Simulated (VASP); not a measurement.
# Si (P6_3/mmc) in VASP: notebook

Si is run at these levels: PBE; tasks: single point.

Everything below comes from runs of VASP 6.6.1. Logs are shortened: lines on timing, memory, paths and dates and some standing lists are left out, and cuts for length are marked.

## (1) The cell of the first run

The structure is hexagonal, space group P6_3/mmc (No. 194). The conventional cell has a = 4.159 Å, b = 4.159 Å, c = 6.110 Å, α = 90.00°, β = 90.00°, γ = 120.00°. Si (site symmetry 3m) has 4 Si at 2.29 to 2.52 Å within 3.0 Å.

## (2) Single point, PBE (strain +0.080 along x and y, -0.040 along z)

INCAR reads:

```
SYSTEM = Si
PREC = Accurate ; ENCUT = 500
EDIFF = 1E-6 ; ISMEAR = 0
SIGMA = 0.05 ; LREAL = .False.
LASPH = .True. ; NELM = 120
ALGO = Normal ; ISIF = 2
LWAVE = .False. ; LCHARG = .True.
GGA = PE ; LELF = .True.
LVHAR = .True. ; NBANDS = 16
GGA_COMPAT = .False.
```

KPOINTS reads:

```
regular mesh
0
Gamma
  12 12 6
  0 0 0
```

POSCAR reads:

```
Si
1.0
    4.1593830907      0.0000000000      0.0000000000
   -2.0796915454      3.6021314206      0.0000000000
    0.0000000000      0.0000000000      6.1104217938
Si
4
Direct
    0.3333333333      0.6666666667      0.0629309399
    0.6666666667      0.3333333333      0.5629309399
    0.3333333333      0.6666666667      0.4370690601
    0.6666666667      0.3333333333      0.9370690601
```

Potentials or basis: VASP PAW PBE potentials, release 64 (Si).

The run is started by

```
> cat potpaw_PBE.64/Si/POTCAR > POTCAR
> mpirun -np 1 vasp_std > vasp.out
```

OUTCAR:

```text
SYSTEM = Si
   PREC = Accurate
   ENCUT = 500
   EDIFF = 1E-6
   ISMEAR = 0
   LREAL = .False.
   LASPH = .True.
   NELM = 120
   ISIF = 2
   GGA = PE

 ion  position               nearest neighbor table
   1  0.333  0.667  0.063-   3 2.29   4 2.52   4 2.52   4 2.52
   2  0.667  0.333  0.563-   4 2.29   3 2.52   3 2.52   3 2.52
   3  0.333  0.667  0.437-   1 2.29   2 2.52   2 2.52   2 2.52
   4  0.667  0.333  0.937-   2 2.29   1 2.52   1 2.52   1 2.52

  LATTYP: Found a hexagonal cell.
 ALAT       =     4.1593830907
 C/A-ratio  =     1.4690692491

  Lattice vectors:

 A1 = (   4.1593830907,   0.0000000000,   0.0000000000)
 A2 = (  -2.0796915454,   3.6021314206,   0.0000000000)
 A3 = (   0.0000000000,   0.0000000000,   6.1104217938)

Analysis of symmetry for initial positions (statically):
=====================================================================
 Subroutine PRICEL returns:
 Original cell was already a primitive cell.

 Routine SETGRP: Setting up the symmetry group for a
 hexagonal supercell.

 Subroutine GETGRP returns: Found 24 space group operations
 (whereof 12 operations were pure point group operations)
 out of a pool of 24 trial point group operations.

The static configuration has the point symmetry D_3d.
 The point group associated with its full space group is D_6h.

Analysis of symmetry for dynamics (positions and initial velocities):
=====================================================================
 Subroutine PRICEL returns:
 Original cell was already a primitive cell.

 Routine SETGRP: Setting up the symmetry group for a
 hexagonal supercell.

 Subroutine GETGRP returns: Found 24 space group operations
 (whereof 12 operations were pure point group operations)
 out of a pool of 24 trial point group operations.

The dynamic configuration has the point symmetry D_3d.
 The point group associated with its full space group is D_6h.

 Subroutine INISYM returns: Found 24 space group operations
 (whereof 12 operations are pure point group operations),
 and found     1 'primitive' translations

----------------------------------------------------------------------------------------

                                     Primitive cell

  volume of cell :      91.5503

  direct lattice vectors                    reciprocal lattice vectors
     4.159383091  0.000000000  0.000000000     0.240420269  0.138806707  0.000000000
    -2.079691545  3.602131421  0.000000000     0.000000000  0.277613414  0.000000000
[... 91 lines left out ...]
   EDIFFG = 0.1E-04   stopping-criterion for IOM
   NSW    =      0    number of steps for IOM
   IBRION =     -1    ionic relax: 0-MD 1-quasi-New 2-CG
   NFREE  =      0    steps in history (QN), initial steepest desc. (CG)
   ISIF   =      2    stress and relaxation
   ISYM   =      2    0-nonsym 1-usesym 2-fastsym
   POTIM  = 0.5000    time-step for ionic-motion
   TEBEG  =    0.0;   TEEND  =   0.0 temperature during run
   PSTRESS=    0.0 pullay stress
   NELECT =      16.0000    total number of electrons
   NUPDOWN=      -1.0000    fix difference up-down
   EMIN   =  10.00;   EMAX   =-10.00  energy-range for DOS
   EFERMI =   0.00;   METHOD = LEGACY
   ISMEAR =     0;   SIGMA  =   0.05  broadening in eV -4-tet -1-fermi 0-gaus
   EFERMI_NEDOS =   21; number of points for ismear=-14 and -15
   IALGO  =     38    algorithm
   IMIX   =      4    mixing-type and parameters
     AMIX     =   0.40;   BMIX     =  1.00
     AMIX_MAG =   1.60;   BMIX_MAG =  1.00
  volume/ion in A,a.u.               =      22.89       154.45
  Fermi-wavevector in a.u.,A,eV,Ry     =   0.915296  1.729659 11.398511  0.837767
  Thomas-Fermi vector in A             =   2.040021
   LORBIT       =      0    0 simple, 1 ext, 2 COOP (PROOUT), +10 PAW based schemes
   GGA     = PE    functional components
   LHFCALC =     F    Hartree Fock is set to
   AEXX    =    0.0000 exact exchange contribution
   IVDW    =     0    specifies the selected vdW correction
   LEPSILON=     F    determine dielectric tensor
   LRPA    =     F    only Hartree local field effects (RPA)
 non-spin polarized calculation
 Gauss-broadening in eV      SIGMA  =   0.05
  energy-cutoff  :      500.00
  volume of cell :       91.55
 maximum number of plane-waves:      2359
   NGX = 15   NGY = 15   NGZ = 23

 number of electron      16.0000000 magnetization

 Free energy of the ion-electron system (eV)
  ---------------------------------------------------
  ext. energy  EPLUGINS =         0.00000000
  ---------------------------------------------------
  free energy    TOTEN  =       -20.93658507 eV

  energy without entropy =      -20.93644256  energy(sigma->0) =      -20.93651382

 E-fermi :   4.8025     XC(G=0):  -8.8736

 val. band max:        4.7698864563   @ k =   0.0833   0.0000   0.0000
 cond. band min:       4.8747153850   @ k =   0.0000   0.0000   0.3333
 fundamental gap:      0.1048289287
 Fermi energy:         4.8024544520

 k-point     1 :       0.0000    0.0000    0.0000
  band No.  band energies     occupation
      1      -6.6005      2.00000
      2      -3.8007      2.00000
      3      -2.1584      2.00000
      4       2.8981      2.00000
      5       2.8981      2.00000
      6       4.3667      2.00000
[... 433 lines left out ...]
      3      -2.1162      2.00000
      4       0.4248      2.00000
      5       0.7824      2.00000
      6       2.0200      2.00000
[... 8 lines left out ...]
     15      11.1636      0.00000
     16      11.2108      0.00000

 [... further k-points ...]

------------------------ aborting loop because EDIFF is reached ----------------------------------------

  FORCE on cell =-STRESS in cart. coord.  units (eV):
  Direction    XX          YY          ZZ          XY          YZ          ZX
  --------------------------------------------------------------------------------------
  -------------------------------------------------------------------------------------
  Total       -7.5996557     -7.5996557      4.5313853      0.0000000     -0.0000000      0.0000000
  in kB     -132.9979155   -132.9979155     79.3015929      0.0000000     -0.0000000      0.0000000
  external PRESSURE =     -62.2314127 kB  Pullay stress =       0.0000000 kB

 VOLUME and BASIS-vectors are now :
 -----------------------------------------------------------------------------
  energy-cutoff  :      500.00
  volume of cell :       91.55
      direct lattice vectors                 reciprocal lattice vectors
     4.159383091  0.000000000  0.000000000     0.240420269  0.138806707  0.000000000
    -2.079691545  3.602131421  0.000000000     0.000000000  0.277613414  0.000000000
     0.000000000  0.000000000  6.110421794     0.000000000  0.000000000  0.163654823

 POSITION                                       TOTAL-FORCE (eV/Angst)
 -----------------------------------------------------------------------------------
     -0.00000      2.40142      0.38453        -0.000000      0.000000     -1.108014
      2.07969      1.20071      3.43975        -0.000000      0.000000     -1.108014
     -0.00000      2.40142      2.67068         0.000000      0.000000      1.108014
      2.07969      1.20071      5.72589         0.000000      0.000000      1.108014
 -----------------------------------------------------------------------------------
    total drift:                               -0.000000      0.000000     -0.000000

  FREE ENERGIE OF THE ION-ELECTRON SYSTEM (eV)
  ---------------------------------------------------
  free  energy   TOTEN  =       -20.9365850744 eV

  energy  without entropy=      -20.9364425617  energy(sigma->0) =      -20.93651382
```

stdout:

```text
POSCAR found type information on POSCAR Si
 POSCAR found :  1 types and       4 ions
 scaLAPACK will be used
 LDA part: xc-table for (Slater+PW92), standard interpolation
 POSCAR, INCAR and KPOINTS ok, starting setup
 FFT: planning ... GRIDC
 FFT: planning ... GRID_SOFT
 FFT: planning ... GRID
 WAVECAR not read
 entering main loop
```

Run time: 78 s. Hardware: 1 thread of Intel Xeon Platinum 8488C (Sapphire Rapids), shared host; peak memory 0.23 GiB.

What came out:

```
Free energy            : -20.9366 eV
Pressure               : -6.2 GPa
Largest force          : 1.108 eV/Å
Band gap on the k mesh : zero (band 8 reaches 4.88 eV, above the bottom of band 9 at 4.61 eV)
```

Forces on the atoms (eV/Å):
```
Si   0.000  0.000 -1.108
Si   0.000  0.000 -1.108
Si   0.000  0.000  1.108
Si   0.000  0.000  1.108
```

Stress tensor (GPa, compression positive):
```
-13.30   0.00   0.00
  0.00 -13.30   0.00
  0.00   0.00   7.93
```

Levels at points of the mesh, in eV from the Fermi level:
```csv
k point,band 5,band 6,band 7,band 8,band 9,band 10,band 11,band 12
"(0.00, 0.00, 0.00)",-1.90,-0.44,-0.40,0.08,0.08,1.42,1.42,1.63
"(0.50, 0.00, 0.00)",-4.30,-3.09,-2.79,-1.03,0.14,2.28,2.65,3.26
"(0.00, 0.00, 0.50)",-1.19,-1.19,-1.19,-1.19,0.69,0.69,2.65,2.65
"(0.50, 0.00, 0.50)",-2.33,-2.33,-1.91,-1.91,0.85,0.85,2.33,2.33
```

Caveat: the cell differs from its parent crystal (strain +0.080 along x and y, -0.040 along z); forces of over 1 eV/Å act on the atoms, so gaps and moduli don't describe the material at rest.

## (3) Single point, PBE (strain +0.040 along x and y, +0.040 along z)

INCAR reads:

```
ALGO = Normal
EDIFF = 1E-6
ENCUT = 500
GGA = PE
GGA_COMPAT = F
ISIF = 2
ISMEAR = 0
LASPH = T
LCHARG = F
LREAL = F
LWAVE = F
NBANDS = 16
NELM = 120
PREC = Accurate
SIGMA = 0.05
```

KPOINTS reads:

```
k-points
0
Gamma
  12 12 6
```

POSCAR reads:

```
Si
1.0
    4.0053318651      0.0000000000      0.0000000000
   -2.0026659326      3.4687191457      0.0000000000
    0.0000000000      0.0000000000      6.6196236100
Si
4
Direct
    0.3333333333      0.6666666667      0.0629309399
    0.6666666667      0.3333333333      0.5629309399
    0.3333333333      0.6666666667      0.4370690601
    0.6666666667      0.3333333333      0.9370690601
```

Potentials or basis: VASP PAW PBE potentials, release 64 (Si).

The run is started by

```
> cat potpaw_PBE.64/Si/POTCAR > POTCAR
> mpirun -np 1 vasp_std > vasp.out
```

Run time: 60 s. Hardware: 1 thread of Intel Xeon Platinum 8488C (Sapphire Rapids), shared host; peak memory 0.23 GiB.

The run converged. Its results:

```
Free energy            : -21.3663 eV
Pressure               : -8.1 GPa
Largest force          : 0.040 eV/Å
Band gap on the k mesh : 0.66 eV, indirect (least direct gap 0.69 eV)
```

Forces in eV/Å, atoms in the order of the input:
```
Si   0.000  0.000 -0.040
Si   0.000  0.000 -0.040
Si   0.000  0.000  0.040
Si   0.000  0.000  0.040
```

Levels at points of the mesh, in eV from the valence-band top:
| k point | band 5 | band 6 | band 7 | band 8 | band 9 | band 10 | band 11 | band 12 |
| --- | --- | --- | --- | --- | --- | --- | --- | --- |
| (0.00, 0.00, 0.00) | -1.32 | -0.27 | 0.00 | 0.00 | 0.69 | 1.68 | 2.07 | 2.07 |
| (0.50, 0.00, 0.00) | -4.05 | -2.66 | -2.51 | -1.26 | 0.66 | 2.10 | 3.12 | 3.20 |
| (0.00, 0.00, 0.50) | -0.80 | -0.80 | -0.80 | -0.80 | 1.42 | 1.42 | 2.98 | 2.98 |
| (0.50, 0.00, 0.50) | -2.18 | -2.18 | -2.10 | -2.10 | 0.90 | 0.90 | 1.90 | 1.90 |

Caveat: the cell differs from its parent crystal (strain +0.040 along x and y, +0.040 along z).

## (4) Single point, PBE (strain +0.080 along x and y, +0.000 along z)

INCAR reads:

```
SYSTEM = Si
PREC = Accurate
ENCUT = 500
EDIFF = 1E-6
ISMEAR = 0
SIGMA = 0.05
LREAL = .FALSE.
LASPH = .TRUE.
NELM = 120
ALGO = Normal
ISIF = 2
LWAVE = .FALSE.
LCHARG = .TRUE.
GGA = PE
LELF = .TRUE.
LVHAR = .TRUE.
NBANDS = 16
GGA_COMPAT = .FALSE.
```

KPOINTS reads:

```
Automatic mesh
0
G
  12 12 6
  0 0 0
```

POSCAR reads:

```
Si
1.0
    4.1593830907      0.0000000000      0.0000000000
   -2.0796915454      3.6021314206      0.0000000000
    0.0000000000      0.0000000000      6.3650227019
Si
4
Direct
    0.3333333333      0.6666666667      0.0629309399
    0.6666666667      0.3333333333      0.5629309399
    0.3333333333      0.6666666667      0.4370690601
    0.6666666667      0.3333333333      0.9370690601
```

The run is started by

```
> cat potpaw_PBE.64/Si/POTCAR > POTCAR
> mpirun -np 1 vasp_std > vasp.out
```

Wall time 74 s (1 thread of Intel Xeon Platinum 8488C (Sapphire Rapids), shared host); peak memory 0.23 GiB.

Results (log left out):

- Free energy: -21.0071 eV
- Pressure: -9.1 GPa
- Largest force: 0.521 eV/Å
- Band gap on the k mesh: zero (band 8 reaches 4.44 eV, above the bottom of band 9 at 4.40 eV)

Forces on the atoms (eV/Å):
```
Si   0.000  0.000 -0.521
Si   0.000  0.000 -0.521
Si   0.000  0.000  0.521
Si   0.000  0.000  0.521
```

Stress tensor (GPa, compression positive):
```
-12.96   0.00   0.00
  0.00 -12.96   0.00
  0.00   0.00  -1.44
```

Levels at points of the mesh, in eV from the Fermi level:
```
           k point  band 4  band 5  band 6  band 7  band 8  band 9  band 10  band 11  band 12  band 13
(0.00, 0.00, 0.00)   -1.62   -1.62   -0.30   -0.11    0.05    0.05     1.39     1.68     1.68     3.39
(0.50, 0.00, 0.00)   -5.28   -4.03   -2.81   -2.55   -1.07    0.41     2.14     2.87     3.26     4.95
(0.00, 0.00, 0.50)   -3.75   -1.00   -1.00   -1.00   -1.00    0.83     0.83     2.77     2.77     2.77
(0.50, 0.00, 0.50)   -6.58   -2.14   -2.14   -1.94   -1.94    0.89     0.89     2.19     2.19     5.34
```

Caveat: the cell differs from its parent crystal (strain +0.080 along x and y, +0.000 along z).

## (5) Single point, PBE (strain +0.040 along x and y, +0.080 along z)

INCAR reads:

```
PREC = Accurate ; ENCUT = 500
EDIFF = 1E-6 ; ISMEAR = 0
SIGMA = 0.05 ; LREAL = False
LASPH = True ; NELM = 120
ALGO = Normal ; ISIF = 2
LWAVE = False ; LCHARG = False
GGA = PE ; NBANDS = 16
GGA_COMPAT = False
```

KPOINTS reads:

```
regular mesh
0
Gamma
  12 12 6
```

POSCAR reads:

```
Si
1.0
    4.0053318651      0.0000000000      0.0000000000
   -2.0026659326      3.4687191457      0.0000000000
    0.0000000000      0.0000000000      6.8742245181
Si
4
Direct
    0.3333333333      0.6666666667      0.0629309399
    0.6666666667      0.3333333333      0.5629309399
    0.3333333333      0.6666666667      0.4370690601
    0.6666666667      0.3333333333      0.9370690601
```

The run is started by

```
> cat potpaw_PBE.64/Si/POTCAR > POTCAR
> mpirun -np 1 vasp_std > vasp.out
```

Run time: 63 s. Hardware: 1 thread of Intel Xeon Platinum 8488C (Sapphire Rapids), shared host; peak memory 0.23 GiB.

Results (log left out):

* Free energy: -21.1297 eV
* Pressure: -9.7 GPa
* Largest force: 0.059 eV/Å
* Band gap on the k mesh: 0.63 eV, indirect (least direct gap 0.94 eV)

Forces in eV/Å, atoms in the order of the input:
```
Si   0.000  0.000  0.059
Si   0.000  0.000  0.059
Si   0.000  0.000 -0.059
Si   0.000  0.000 -0.059
```

Stress tensor (GPa, compression positive):
```
 -8.03   0.00   0.00
  0.00  -8.03   0.00
  0.00   0.00 -12.96
```

Levels at points of the mesh, in eV from the valence-band top:
| k point | band 5 | band 6 | band 7 | band 8 | band 9 | band 10 | band 11 | band 12 |
| --- | --- | --- | --- | --- | --- | --- | --- | --- |
| (0.00, 0.00, 0.00) | -1.10 | -0.28 | 0.00 | 0.00 | 0.94 | 1.02 | 2.27 | 2.27 |
| (0.50, 0.00, 0.00) | -3.82 | -2.45 | -2.32 | -1.27 | 0.86 | 1.93 | 3.08 | 3.38 |
| (0.00, 0.00, 0.50) | -0.65 | -0.65 | -0.65 | -0.65 | 1.56 | 1.56 | 3.07 | 3.07 |
| (0.50, 0.00, 0.50) | -2.17 | -2.17 | -1.96 | -1.96 | 0.83 | 0.83 | 1.89 | 1.89 |

Caveat: the cell differs from its parent crystal (strain +0.040 along x and y, +0.080 along z).

## (6) Single point, PBE (strain +0.080 along x and y, +0.040 along z)

INCAR reads:

```
SYSTEM = Si
ALGO = Normal
EDIFF = 1E-6
ENCUT = 500
GGA = PE
GGA_COMPAT = .FALSE.
ISIF = 2
ISMEAR = 0
LASPH = .TRUE.
LCHARG = .FALSE.
LREAL = .FALSE.
LWAVE = .FALSE.
NBANDS = 16
NELM = 120
PREC = Accurate
SIGMA = 0.05
```

KPOINTS reads:

```
k-points
0
G
  12 12 6
  0 0 0
```

POSCAR reads:

```
Si
1.0
    4.1593830907      0.0000000000      0.0000000000
   -2.0796915454      3.6021314206      0.0000000000
    0.0000000000      0.0000000000      6.6196236100
Si
4
Direct
    0.3333333333      0.6666666667      0.0629309399
    0.6666666667      0.3333333333      0.5629309399
    0.3333333333      0.6666666667      0.4370690601
    0.6666666667      0.3333333333      0.9370690601
```

Potentials or basis: VASP PAW PBE potentials, release 64 (Si).

The run is started by

```
> cat potpaw_PBE.64/Si/POTCAR > POTCAR
> mpirun -np 1 vasp_std > vasp.out
```

Run time: 71 s. Hardware: 1 thread of Intel Xeon Platinum 8488C (Sapphire Rapids), shared host; peak memory 0.23 GiB.

It converged, with:

* Free energy: -20.8915 eV
* Pressure: -11.0 GPa
* Largest force: 0.199 eV/Å
* Band gap on the k mesh: 0.14 eV, direct

Forces on the atoms (eV/Å):
```
Si   0.000  0.000 -0.199
Si   0.000  0.000 -0.199
Si   0.000  0.000  0.199
Si   0.000  0.000  0.199
```

Stress tensor (GPa, compression positive):
```
-12.60   0.00   0.00
  0.00 -12.60   0.00
  0.00   0.00  -7.88
```

Levels at points of the mesh, in eV from the valence-band top:
```
           k point  band 6  band 7  band 8  band 9  band 10  band 11
(0.00, 0.00, 0.00)   -0.27    0.00    0.00    0.14     1.04     1.88
(0.50, 0.00, 0.00)   -2.59   -2.37   -1.12    0.60     1.97     3.04
(0.00, 0.00, 0.50)   -0.86   -0.86   -0.86    0.93     0.93     2.84
(0.50, 0.00, 0.50)   -2.01   -1.98   -1.98    0.86     0.86     2.07
```

Caveat: the cell differs from its parent crystal (strain +0.080 along x and y, +0.040 along z). A k mesh can miss the band edges.

## (7) The runs side by side

```csv
cell,gap on the mesh (eV),pressure (GPa),largest force (eV/Å)
"a = 4.159, b = 4.159, c = 6.110 Å, angles 90.0, 90.0, 120.0°, 4 atoms",none,-6.2,1.11
"a = 4.005, b = 4.005, c = 6.620 Å, angles 90.0, 90.0, 120.0°, 4 atoms",0.66,-8.1,0.04
"a = 4.159, b = 4.159, c = 6.365 Å, angles 90.0, 90.0, 120.0°, 4 atoms",none,-9.1,0.52
"a = 4.005, b = 4.005, c = 6.874 Å, angles 90.0, 90.0, 120.0°, 4 atoms",0.63,-9.7,0.06
"a = 4.159, b = 4.159, c = 6.620 Å, angles 90.0, 90.0, 120.0°, 4 atoms",0.14,-11.0,0.20
```

Alike in all rows: task single point; level PBE; potentials or basis VASP PAW PBE potentials, release 64 (Si); no spin polarisation; k mesh 12 × 12 × 6; cutoff (eV) 500; smearing gaussian 0.05 eV.

Caveats: forces of over 1 eV/Å act on the atoms, so gaps and moduli don't describe the material at rest (some runs).

Total energies depend on the potentials used, so only differences within one code and one set of settings carry meaning.
